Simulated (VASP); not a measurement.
Set up this calculation in VASP 6.6.1, as the native input.

- Task: single point
- Functional: PBEsol
- Potentials or basis: VASP PAW PBE potentials, release 64 (Li_sv)
- Cutoff: 520 eV
- k mesh: 11 × 11 × 11
- Occupations: fermi-dirac, width 0.05 eV
- Spin: no spin polarisation
- Dipole correction: no
- Further INCAR settings: ALGO = Normal; EDIFF = 1e-06; NBANDS = 8

The structure of Li lies in POSCAR:

```
Li
1.0
   -1.7145989208      1.7145989208      1.7145989208
    1.7145989208     -1.7145989208      1.7145989208
    1.7145989208      1.7145989208     -1.7145989208
Li
1
Direct
    0.0000000000      0.0000000000      0.0000000000
```

The input as run:

INCAR

```
PREC = Accurate
ENCUT = 520
EDIFF = 1E-6
ISMEAR = -1
SIGMA = 0.05
LREAL = False
LASPH = True
NELM = 100
ALGO = Normal
ISIF = 2
LWAVE = False
LCHARG = True
GGA = PS
LELF = True
LVHAR = True
NBANDS = 8
```

KPOINTS

```
regular mesh
0
Gamma
  11 11 11
```

Potentials or basis: VASP PAW PBE potentials, release 64 (Li_sv).

Run with:

```bash
$ cat potpaw_PBE.64/Li_sv/POTCAR > POTCAR
$ mpirun -np 1 vasp_std > vasp.out
```

Results of the run:

```json
{"Band gap on the k mesh": "none (metal or under the smearing width)"}
```

Run time: 5.4 s on 1 thread of Intel Xeon 6975P-C, on a shared host, peak memory 0.13 GiB.
